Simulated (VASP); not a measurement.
# La2Al3Ge (P-6m2) in VASP: further runs, part 2 of 2

VASP 6.6.1.

**4. Single point, PBEsol**

This run uses another cell than the first one, of 23.78 Å³/atom, 1.091 times its volume.

File INCAR:

```
PREC     = Accurate       # precision mode
ENCUT    = 520            # plane-wave cutoff, eV
EDIFF    = 1E-6           # SCF threshold, eV
ISMEAR   = -1             # smearing method
SIGMA    = 0.1            # smearing width, eV
LREAL    = F              # projectors in reciprocal space
LASPH    = T              # aspherical terms in the spheres
NELM     = 80             # most SCF steps
ALGO     = Normal         # electronic algorithm
ISIF     = 2              # what is computed and relaxed
LWAVE    = F              # write WAVECAR
LCHARG   = F              # write CHGCAR
GGA      = PS             # functional
NBANDS   = 32             # bands
```

File KPOINTS:

```
regular mesh
0
Gamma
  6 6 3
```

File POSCAR:

```
La2Al3Ge
1.0
    4.3381459575      0.0000000000      0.0000000000
   -2.1690729788      3.7569386904      0.0000000000
    0.0000000000      0.0000000000      8.7561379972
La Al Ge
2 3 1
Direct
    0.6666666667      0.3333333333      0.2494100000
    0.6666666667      0.3333333333      0.7505900000
    0.0000000000      0.0000000000      0.5000000000
    0.3333333333      0.6666666667      0.0000000000
    0.3333333333      0.6666666667      0.5000000000
    0.0000000000      0.0000000000      0.0000000000
```

Potentials or basis: VASP PAW PBE potentials, release 64 (La, Al, Ge_d).

Run with:

```sh
$ cat potpaw_PBE.64/La/POTCAR potpaw_PBE.64/Al/POTCAR potpaw_PBE.64/Ge_d/POTCAR > POTCAR
$ mpirun -np 1 vasp_std > vasp.out
```

OUTCAR:

```text
PREC = Accurate
   ENCUT = 520
   EDIFF = 1E-6
   ISMEAR = -1
   LREAL = F
   LASPH = T
   NELM = 80
   ISIF = 2
   GGA = PS

 ion  position               nearest neighbor table
   1  0.667  0.333  0.249-   4 3.32   4 3.32   4 3.32   5 3.33   3 3.33   5 3.33   3 3.33   3 3.33
                             5 3.33
   2  0.667  0.333  0.751-   4 3.32   4 3.32   4 3.32   5 3.33   3 3.33   5 3.33   3 3.33   3 3.33
                             5 3.33
   3  0.000  0.000  0.500-   5 2.50   5 2.50   5 2.50   2 3.33   1 3.33   1 3.33   2 3.33   2 3.33
                             1 3.33
   4  0.333  0.667  0.000-   6 2.50   6 2.50   6 2.50   1 3.32   2 3.32   1 3.32   2 3.32   1 3.32
                             2 3.32
   5  0.333  0.667  0.500-   3 2.50   3 2.50   3 2.50   1 3.33   2 3.33   1 3.33   2 3.33   1 3.33
                             2 3.33
   6  0.000  0.000  0.000-   4 2.50   4 2.50   4 2.50

  LATTYP: Found a hexagonal cell.
 ALAT       =     4.3381459575
 C/A-ratio  =     2.0184055776

  Lattice vectors:

 A1 = (   4.3381459575,   0.0000000000,   0.0000000000)
 A2 = (  -2.1690729788,   3.7569386904,   0.0000000000)
 A3 = (   0.0000000000,   0.0000000000,   8.7561379972)

Analysis of symmetry for initial positions (statically):
=====================================================================
 Subroutine PRICEL returns:
 Original cell was already a primitive cell.

 Routine SETGRP: Setting up the symmetry group for a
 hexagonal supercell.

 Subroutine GETGRP returns: Found 12 space group operations
 (whereof 12 operations were pure point group operations)
 out of a pool of 24 trial point group operations.

The static configuration has the point symmetry D_3h.

Analysis of symmetry for dynamics (positions and initial velocities):
=====================================================================
 Subroutine PRICEL returns:
 Original cell was already a primitive cell.

 Routine SETGRP: Setting up the symmetry group for a
 hexagonal supercell.

 Subroutine GETGRP returns: Found 12 space group operations
 (whereof 12 operations were pure point group operations)
 out of a pool of 24 trial point group operations.

The dynamic configuration has the point symmetry D_3h.

 Subroutine INISYM returns: Found 12 space group operations
 (whereof 12 operations are pure point group operations),
 and found     1 'primitive' translations

----------------------------------------------------------------------------------------

                                     Primitive cell

  volume of cell :     142.7088

  direct lattice vectors                    reciprocal lattice vectors
     4.338145958  0.000000000  0.000000000     0.230513221  0.133087080  0.000000000
    -2.169072979  3.756938690  0.000000000     0.000000000  0.266174160  0.000000000
     0.000000000  0.000000000  8.756137997     0.000000000  0.000000000  0.114205601

  length of vectors
     4.338145958  4.338140836  8.756137997     0.266173846  0.266174160  0.114205601

  position of ions in fractional coordinates (direct lattice)
     0.666666667  0.333333333  0.249410000
     0.666666667  0.333333333  0.750590000
     0.000000000  0.000000000  0.500000000
[... 45 lines left out ...]
  0.166667  0.166667  0.000000      6.000000
  0.333333  0.166667  0.000000     12.000000
  0.333333  0.333333  0.000000      2.000000
  0.000000  0.000000  0.333333      2.000000
  0.166667  0.000000  0.333333     12.000000
  0.333333  0.000000  0.333333     12.000000
  0.500000  0.000000  0.333333      6.000000
  0.166667  0.166667  0.333333     12.000000
  0.333333  0.166667  0.333333     24.000000
  0.333333  0.333333  0.333333      4.000000
   k-points           NKPTS =     14   k-points in BZ     NKDIM =     14   number of bands    NBANDS=     32
   number of dos      NEDOS =    301   number of ions     NIONS =      6
   total plane-waves  NPLWV =  71680
   dimension x,y,z NGX =    32 NGY =   32 NGZ =   70
   dimension x,y,z NGXF=    64 NGYF=   64 NGZF=  140
   ions per type =               2   3   1
   NGX,Y,Z   is equivalent  to a cutoff of  12.26, 12.26, 13.29 a.u.
   NGXF,Y,Z  is equivalent  to a cutoff of  24.53, 24.53, 26.58 a.u.
 SYSTEM =  unknown system
   PREC   = accura    normal or accurate (medium, high low for compatibility)
   ISTART =      0    job   : 0-new  1-cont  2-samecut
   ICHARG =      2    charge: 1-file 2-atom 10-const
   ISPIN  =      1    spin polarized calculation?
   LNONCOLLINEAR =      F non collinear calculations
   LSORBIT =      F    spin-orbit coupling
   LASPH  =      T    aspherical Exc in radial PAW
   ENCUT  =  520.0 eV  38.22 Ry    6.18 a.u.   8.07  8.07 16.28*2*pi/ulx,y,z
   NELM   =     80;   NELMIN=  2; NELMDL= -5     # of ELM steps
   EDIFF  = 0.1E-05   stopping-criterion for ELM
   LREAL  =      F    real-space projection
   EDIFFG = 0.1E-04   stopping-criterion for IOM
   NSW    =      0    number of steps for IOM
   IBRION =     -1    ionic relax: 0-MD 1-quasi-New 2-CG
   NFREE  =      0    steps in history (QN), initial steepest desc. (CG)
   ISIF   =      2    stress and relaxation
   ISYM   =      2    0-nonsym 1-usesym 2-fastsym
   POTIM  = 0.5000    time-step for ionic-motion
   TEBEG  =    0.0;   TEEND  =   0.0 temperature during run
   PSTRESS=    0.0 pullay stress
   NELECT =      45.0000    total number of electrons
   NUPDOWN=      -1.0000    fix difference up-down
   EMIN   =  10.00;   EMAX   =-10.00  energy-range for DOS
   EFERMI =   0.00;   METHOD = LEGACY
   ISMEAR =    -1;   SIGMA  =   0.10  broadening in eV -4-tet -1-fermi 0-gaus
   EFERMI_NEDOS =   21; number of points for ismear=-14 and -15
   IALGO  =     38    algorithm
   IMIX   =      4    mixing-type and parameters
     AMIX     =   0.40;   BMIX     =  1.00
     AMIX_MAG =   1.60;   BMIX_MAG =  1.00
  volume/ion in A,a.u.               =      23.78       160.51
  Fermi-wavevector in a.u.,A,eV,Ry     =   1.114283  2.105689 16.893346  1.241626
  Thomas-Fermi vector in A             =   2.250876
   LORBIT       =      0    0 simple, 1 ext, 2 COOP (PROOUT), +10 PAW based schemes
   GGA     = PS    functional components
   LHFCALC =     F    Hartree Fock is set to
   AEXX    =    0.0000 exact exchange contribution
   IVDW    =     0    specifies the selected vdW correction
   LEPSILON=     F    determine dielectric tensor
   LRPA    =     F    only Hartree local field effects (RPA)
 non-spin polarized calculation
  energy-cutoff  :      520.00
  volume of cell :      142.71
 maximum number of plane-waves:      3858
   NGX = 17   NGY = 17   NGZ = 33

 number of electron      44.9999990 magnetization

 Free energy of the ion-electron system (eV)
  ---------------------------------------------------
  ext. energy  EPLUGINS =         0.00000000
  ---------------------------------------------------
  free energy    TOTEN  =       -31.39000288 eV

  energy without entropy =      -31.30757282  energy(sigma->0) =      -31.34878785

 E-fermi :   7.0961     XC(G=0): -10.0834

 val. band max:        7.0565317553   @ k =   0.1667   0.1667   0.0000
 cond. band min:       7.1253958721   @ k =   0.0000   0.0000   0.0000
 fundamental gap:      0.0688641168
 Fermi energy:         7.0961061987

 k-point     1 :       0.0000    0.0000    0.0000
  band No.  band energies     occupation
      1     -25.2144      2.00000
      2     -25.2017      2.00000
      3     -17.0481      2.00000
      4     -17.0481      2.00000
      5     -16.9956      2.00000
      6     -16.9955      2.00000
[... 479 lines left out ...]
     31       9.5200      0.00000
     32       9.5320      0.00000

------------------------ aborting loop because EDIFF is reached ----------------------------------------

  FORCE on cell =-STRESS in cart. coord.  units (eV):
  Direction    XX          YY          ZZ          XY          YZ          ZX
  --------------------------------------------------------------------------------------
  -------------------------------------------------------------------------------------
  Total        0.5304191      0.5304174     -0.3511011     -0.0000000      0.0000000     -0.0000000
  in kB        5.9549604      5.9549416     -3.9417756     -0.0000000      0.0000000     -0.0000000
  external PRESSURE =       2.6560421 kB  Pullay stress =       0.0000000 kB

 VOLUME and BASIS-vectors are now :
 -----------------------------------------------------------------------------
  energy-cutoff  :      520.00
  volume of cell :      142.71
      direct lattice vectors                 reciprocal lattice vectors
     4.338145958  0.000000000  0.000000000     0.230513221  0.133087080  0.000000000
    -2.169072979  3.756938690  0.000000000     0.000000000  0.266174160  0.000000000
     0.000000000  0.000000000  8.756137997     0.000000000  0.000000000  0.114205601

 POSITION                                       TOTAL-FORCE (eV/Angst)
 -----------------------------------------------------------------------------------
      2.16907      1.25231      2.18387        -0.000000      0.000000     -0.072324
      2.16907      1.25231      6.57227        -0.000000      0.000000      0.072324
      0.00000      0.00000      4.37807        -0.000000      0.000000      0.000000
     -0.00000      2.50463      0.00000        -0.000000      0.000000      0.000000
     -0.00000      2.50463      4.37807        -0.000000      0.000000      0.000000
      0.00000      0.00000      0.00000         0.000000     -0.000000      0.000000
 -----------------------------------------------------------------------------------
    total drift:                                0.000001     -0.000026      0.000000

  FREE ENERGIE OF THE ION-ELECTRON SYSTEM (eV)
  ---------------------------------------------------
  free  energy   TOTEN  =       -31.3900028782 eV

  energy  without entropy=      -31.3075728159  energy(sigma->0) =      -31.34878785
```

It took 76 s on 1 thread of Intel Xeon Platinum 8259CL at 2.50GHz (Skylake/Cascade Lake), shared host; peak memory 0.3 GiB.

What came out:

```
Free energy            : -31.3900 eV
Pressure               : 0.3 GPa
Largest force          : 0.072 eV/Å
Band gap on the k mesh : none (metal or under the smearing width)
```

Forces in eV/Å, atoms in the order of the input:
```
La   0.000  0.000 -0.072
La   0.000  0.000  0.072
Al   0.000  0.000  0.000
Al   0.000  0.000  0.000
Al   0.000  0.000  0.000
Ge   0.000  0.000  0.000
```

Levels at points of the mesh, in eV from the Fermi level:
```csv
k point,band 19,band 20,band 21,band 22,band 23,band 24,band 25,band 26,band 27,band 28
"(0.00, 0.00, 0.00)",-0.64,-0.22,-0.11,-0.11,0.03,0.36,0.36,1.34,1.34,1.75
"(0.50, 0.00, 0.00)",-1.86,-1.18,-1.16,-1.03,-0.36,1.25,1.51,2.05,2.21,2.27
```

Caveat: the PAW data sets were made with another functional, which shifts forces and pressure a little. The run has no spin-orbit coupling, so splittings on La are missing.

**5. Single point, PBEsol**

This run uses another cell than the first one, of 24.78 Å³/atom, 1.136 times its volume.

File INCAR:

```
SYSTEM = La2Al3Ge
  PREC = Accurate
  ENCUT = 520
  EDIFF = 1E-6
  ISMEAR = -1
  SIGMA = 0.1
  LREAL = .False.
  LASPH = .True.
  NELM = 60
  ALGO = Normal
  ISIF = 2
  LWAVE = .False.
  LCHARG = .False.
  GGA = PS
  NBANDS = 32
```

File KPOINTS:

```
Automatic mesh
0
Gamma
  6 6 3
  0 0 0
```

Changes to POSCAR since step 4:

```diff
@@ -2,5 +2,5 @@
 1.0
-    4.3381459575      0.0000000000      0.0000000000
-   -2.1690729788      3.7569386904      0.0000000000
-    0.0000000000      0.0000000000      8.7561379972
+    4.3975800000      0.0000000000      0.0000000000
+   -2.1987900000      3.8084100000      0.0000000000
+    0.0000000000      0.0000000000      8.8761000000
 La Al Ge
```

Potentials or basis: VASP PAW PBE potentials, release 64 (La, Al, Ge_d).

Run with:

```sh
$ cat potpaw_PBE.64/La/POTCAR potpaw_PBE.64/Al/POTCAR potpaw_PBE.64/Ge_d/POTCAR > POTCAR
$ mpirun -np 1 vasp_std > vasp.out
```

OUTCAR:

```text
SYSTEM = La2Al3Ge
   PREC = Accurate
   ENCUT = 520
   EDIFF = 1E-6
   ISMEAR = -1
   LREAL = .False.
   LASPH = .True.
   NELM = 60
   ISIF = 2
   GGA = PS

 ion  position               nearest neighbor table
   1  0.667  0.333  0.249-   4 3.37   4 3.37   4 3.37   5 3.38   3 3.38   3 3.38   5 3.38   3 3.38
                             5 3.38
   2  0.667  0.333  0.751-   4 3.37   4 3.37   4 3.37   5 3.38   3 3.38   3 3.38   5 3.38   3 3.38
                             5 3.38
   3  0.000  0.000  0.500-   5 2.54   5 2.54   5 2.54   2 3.38   1 3.38   1 3.38   2 3.38   2 3.38
                             1 3.38
   4  0.333  0.667  0.000-   6 2.54   6 2.54   6 2.54   1 3.37   2 3.37   1 3.37   2 3.37   1 3.37
                             2 3.37
   5  0.333  0.667  0.500-   3 2.54   3 2.54   3 2.54   1 3.38   2 3.38   1 3.38   2 3.38   1 3.38
[... 689 lines left out ...]
  in kB      -23.3852606    -23.3851869    -25.7470354      0.0000000     -0.0000000      0.0000000
  external PRESSURE =     -24.1724943 kB  Pullay stress =       0.0000000 kB

 VOLUME and BASIS-vectors are now :
 -----------------------------------------------------------------------------
  energy-cutoff  :      520.00
  volume of cell :      148.66
      direct lattice vectors                 reciprocal lattice vectors
     4.397580000  0.000000000  0.000000000     0.227397796  0.131288385  0.000000000
    -2.198790000  3.808410000  0.000000000     0.000000000  0.262576771  0.000000000
     0.000000000  0.000000000  8.876100000     0.000000000  0.000000000  0.112662093

 POSITION                                       TOTAL-FORCE (eV/Angst)
 -----------------------------------------------------------------------------------
      2.19879      1.26947      2.21379         0.000000      0.000000     -0.069678
      2.19879      1.26947      6.66231         0.000000     -0.000000      0.069678
      0.00000      0.00000      4.43805        -0.000000      0.000000      0.000000
     -0.00000      2.53894      0.00000         0.000000     -0.000000      0.000000
     -0.00000      2.53894      4.43805        -0.000000      0.000000      0.000000
      0.00000      0.00000      0.00000        -0.000000      0.000000      0.000000
 -----------------------------------------------------------------------------------
    total drift:                               -0.000001     -0.000023     -0.000000

  FREE ENERGIE OF THE ION-ELECTRON SYSTEM (eV)
  ---------------------------------------------------
  free  energy   TOTEN  =       -31.3490274899 eV

  energy  without entropy=      -31.2646552164  energy(sigma->0) =      -31.30684135
```

OSZICAR:

```text
N       E                     dE             d eps       ncg     rms          rms(c)
DAV:   1     0.471219568055E+03    0.47122E+03   -0.16997E+04   904   0.212E+03
DAV:   2     0.587035758793E+02   -0.41252E+03   -0.38849E+03  1184   0.451E+02
DAV:   3    -0.249716781272E+02   -0.83675E+02   -0.80541E+02  1320   0.202E+02
DAV:   4    -0.308711410717E+02   -0.58995E+01   -0.58340E+01  1712   0.527E+01
DAV:   5    -0.314607102875E+02   -0.58957E+00   -0.58743E+00  1592   0.139E+01    0.519E+00
DAV:   6    -0.313912749908E+02    0.69435E-01   -0.22763E+00  1600   0.741E+00    0.265E+00
DAV:   7    -0.313559236384E+02    0.35351E-01   -0.25476E-01  1520   0.336E+00    0.104E+00
DAV:   8    -0.313483877097E+02    0.75359E-02   -0.41451E-02  1672   0.139E+00    0.257E-01
DAV:   9    -0.313487793686E+02   -0.39166E-03   -0.43840E-03  1608   0.436E-01    0.113E-01
DAV:  10    -0.313489548950E+02   -0.17553E-03   -0.96104E-04  1672   0.215E-01    0.508E-02
DAV:  11    -0.313490172849E+02   -0.62390E-04   -0.25387E-04  1608   0.816E-02    0.166E-02
DAV:  12    -0.313490252754E+02   -0.79904E-05   -0.49083E-05  1744   0.462E-02    0.115E-02
DAV:  13    -0.313490278092E+02   -0.25339E-05   -0.17831E-05  1608   0.217E-02    0.298E-03
DAV:  14    -0.313490274899E+02    0.31935E-06   -0.21640E-06  1096   0.103E-02
   1 F= -.31349027E+02 E0= -.31306841E+02  d E =-.843723E-01
```

It took 1.8 min on 1 thread of Intel Xeon Platinum 8259CL at 2.50GHz (Skylake/Cascade Lake), shared host; peak memory 0.33 GiB.

What came out:

```
Free energy            : -31.3490 eV
Pressure               : -2.4 GPa
Largest force          : 0.070 eV/Å
Band gap on the k mesh : none (metal or under the smearing width)
```

Forces in eV/Å, atoms in the order of the input:
```
La   0.000  0.000 -0.070
La   0.000  0.000  0.070
Al   0.000  0.000  0.000
Al   0.000  0.000  0.000
Al   0.000  0.000  0.000
Ge   0.000  0.000  0.000
```

Caveat: the PAW data sets were made with another functional, which shifts forces and pressure a little.

**6. Single point, PBEsol**

This run uses another cell than the first one, of 25.77 Å³/atom, 1.182 times its volume.

File INCAR:

```
SYSTEM = La2Al3Ge
PREC = Accurate ; ENCUT = 520
EDIFF = 1E-7 ; ISMEAR = -1
SIGMA = 0.1 ; LREAL = .False.
LASPH = .True. ; NELM = 100
ALGO = Normal ; ISIF = 2
LWAVE = .False. ; LCHARG = .True.
GGA = PS ; LELF = .True.
LVHAR = .True. ; NBANDS = 32
```

File KPOINTS:

```
regular mesh
0
Gamma
  6 6 3
  0 0 0
```

Changes to POSCAR since step 5:

```diff
@@ -2,5 +2,5 @@
 1.0
-    4.3975800000      0.0000000000      0.0000000000
-   -2.1987900000      3.8084100000      0.0000000000
-    0.0000000000      0.0000000000      8.8761000000
+    4.4554495311      0.0000000000      0.0000000000
+   -2.2277247655      3.8585264051      0.0000000000
+    0.0000000000      0.0000000000      8.9929041842
 La Al Ge
```

Potentials or basis: VASP PAW PBE potentials, release 64 (La, Al, Ge_d).

Run with:

```sh
$ cat potpaw_PBE.64/La/POTCAR potpaw_PBE.64/Al/POTCAR potpaw_PBE.64/Ge_d/POTCAR > POTCAR
$ mpirun -np 1 vasp_std > vasp.out
```

Wall time 1.8 min (1 thread of Intel Xeon Platinum 8259CL at 2.50GHz (Skylake/Cascade Lake), shared host); peak memory 0.34 GiB.

Results (log left out):

```
Free energy            : -31.2179 eV
Pressure               : -4.6 GPa
Largest force          : 0.066 eV/Å
Band gap on the k mesh : none (metal or under the smearing width)
```

Forces on the atoms (eV/Å):
```
La   0.000  0.000 -0.066
La   0.000  0.000  0.066
Al   0.000  0.000  0.000
Al   0.000  0.000  0.000
Al   0.000  0.000  0.000
Ge   0.000  0.000  0.000
```

Stress tensor (GPa, compression positive):
```
-4.76  0.00  0.00
 0.00 -4.76  0.00
 0.00  0.00 -4.33
```

Levels at points of the mesh, in eV from the Fermi level:
| k point | band 19 | band 20 | band 21 | band 22 | band 23 | band 24 | band 25 | band 26 | band 27 | band 28 |
| --- | --- | --- | --- | --- | --- | --- | --- | --- | --- | --- |
| (0.00, 0.00, 0.00) | -0.60 | -0.31 | -0.26 | -0.13 | -0.13 | 0.36 | 0.36 | 1.29 | 1.29 | 1.56 |
| (0.50, 0.00, 0.00) | -1.75 | -1.10 | -1.10 | -1.06 | -0.48 | 1.06 | 1.35 | 1.80 | 1.98 | 1.99 |

Caveat: the PAW data sets were made with another functional, which shifts forces and pressure a little. The run has no spin-orbit coupling, so splittings on La are missing.

**7. Overview**

| cell | gap on the mesh (eV) | pressure (GPa) | largest force (eV/Å) |
| --- | --- | --- | --- |
| P-6m2, 21.8 Å³/atom | none | 7.9 | 0.08 |
| P-6m2, 22.79 Å³/atom | none | 3.7 | 0.08 |
| P-6m2, 23.78 Å³/atom | none | 0.3 | 0.07 |
| P-6m2, 24.78 Å³/atom | none | -2.4 | 0.07 |
| P-6m2, 25.77 Å³/atom | none | -4.6 | 0.07 |

Alike in all rows: task single point; level PBEsol; potentials or basis VASP PAW PBE potentials, release 64 (La, Al, Ge_d); no spin polarisation; k mesh 6 × 6 × 3; cutoff (eV) 520; smearing fermi-dirac 0.1 eV.

Every run on the cell as given and a fine mesh finds a metal.

Caveats: the PAW data sets were made with another functional, which shifts forces and pressure a little.

Total energies depend on the potentials used, so only differences within one code and one set of settings carry meaning.
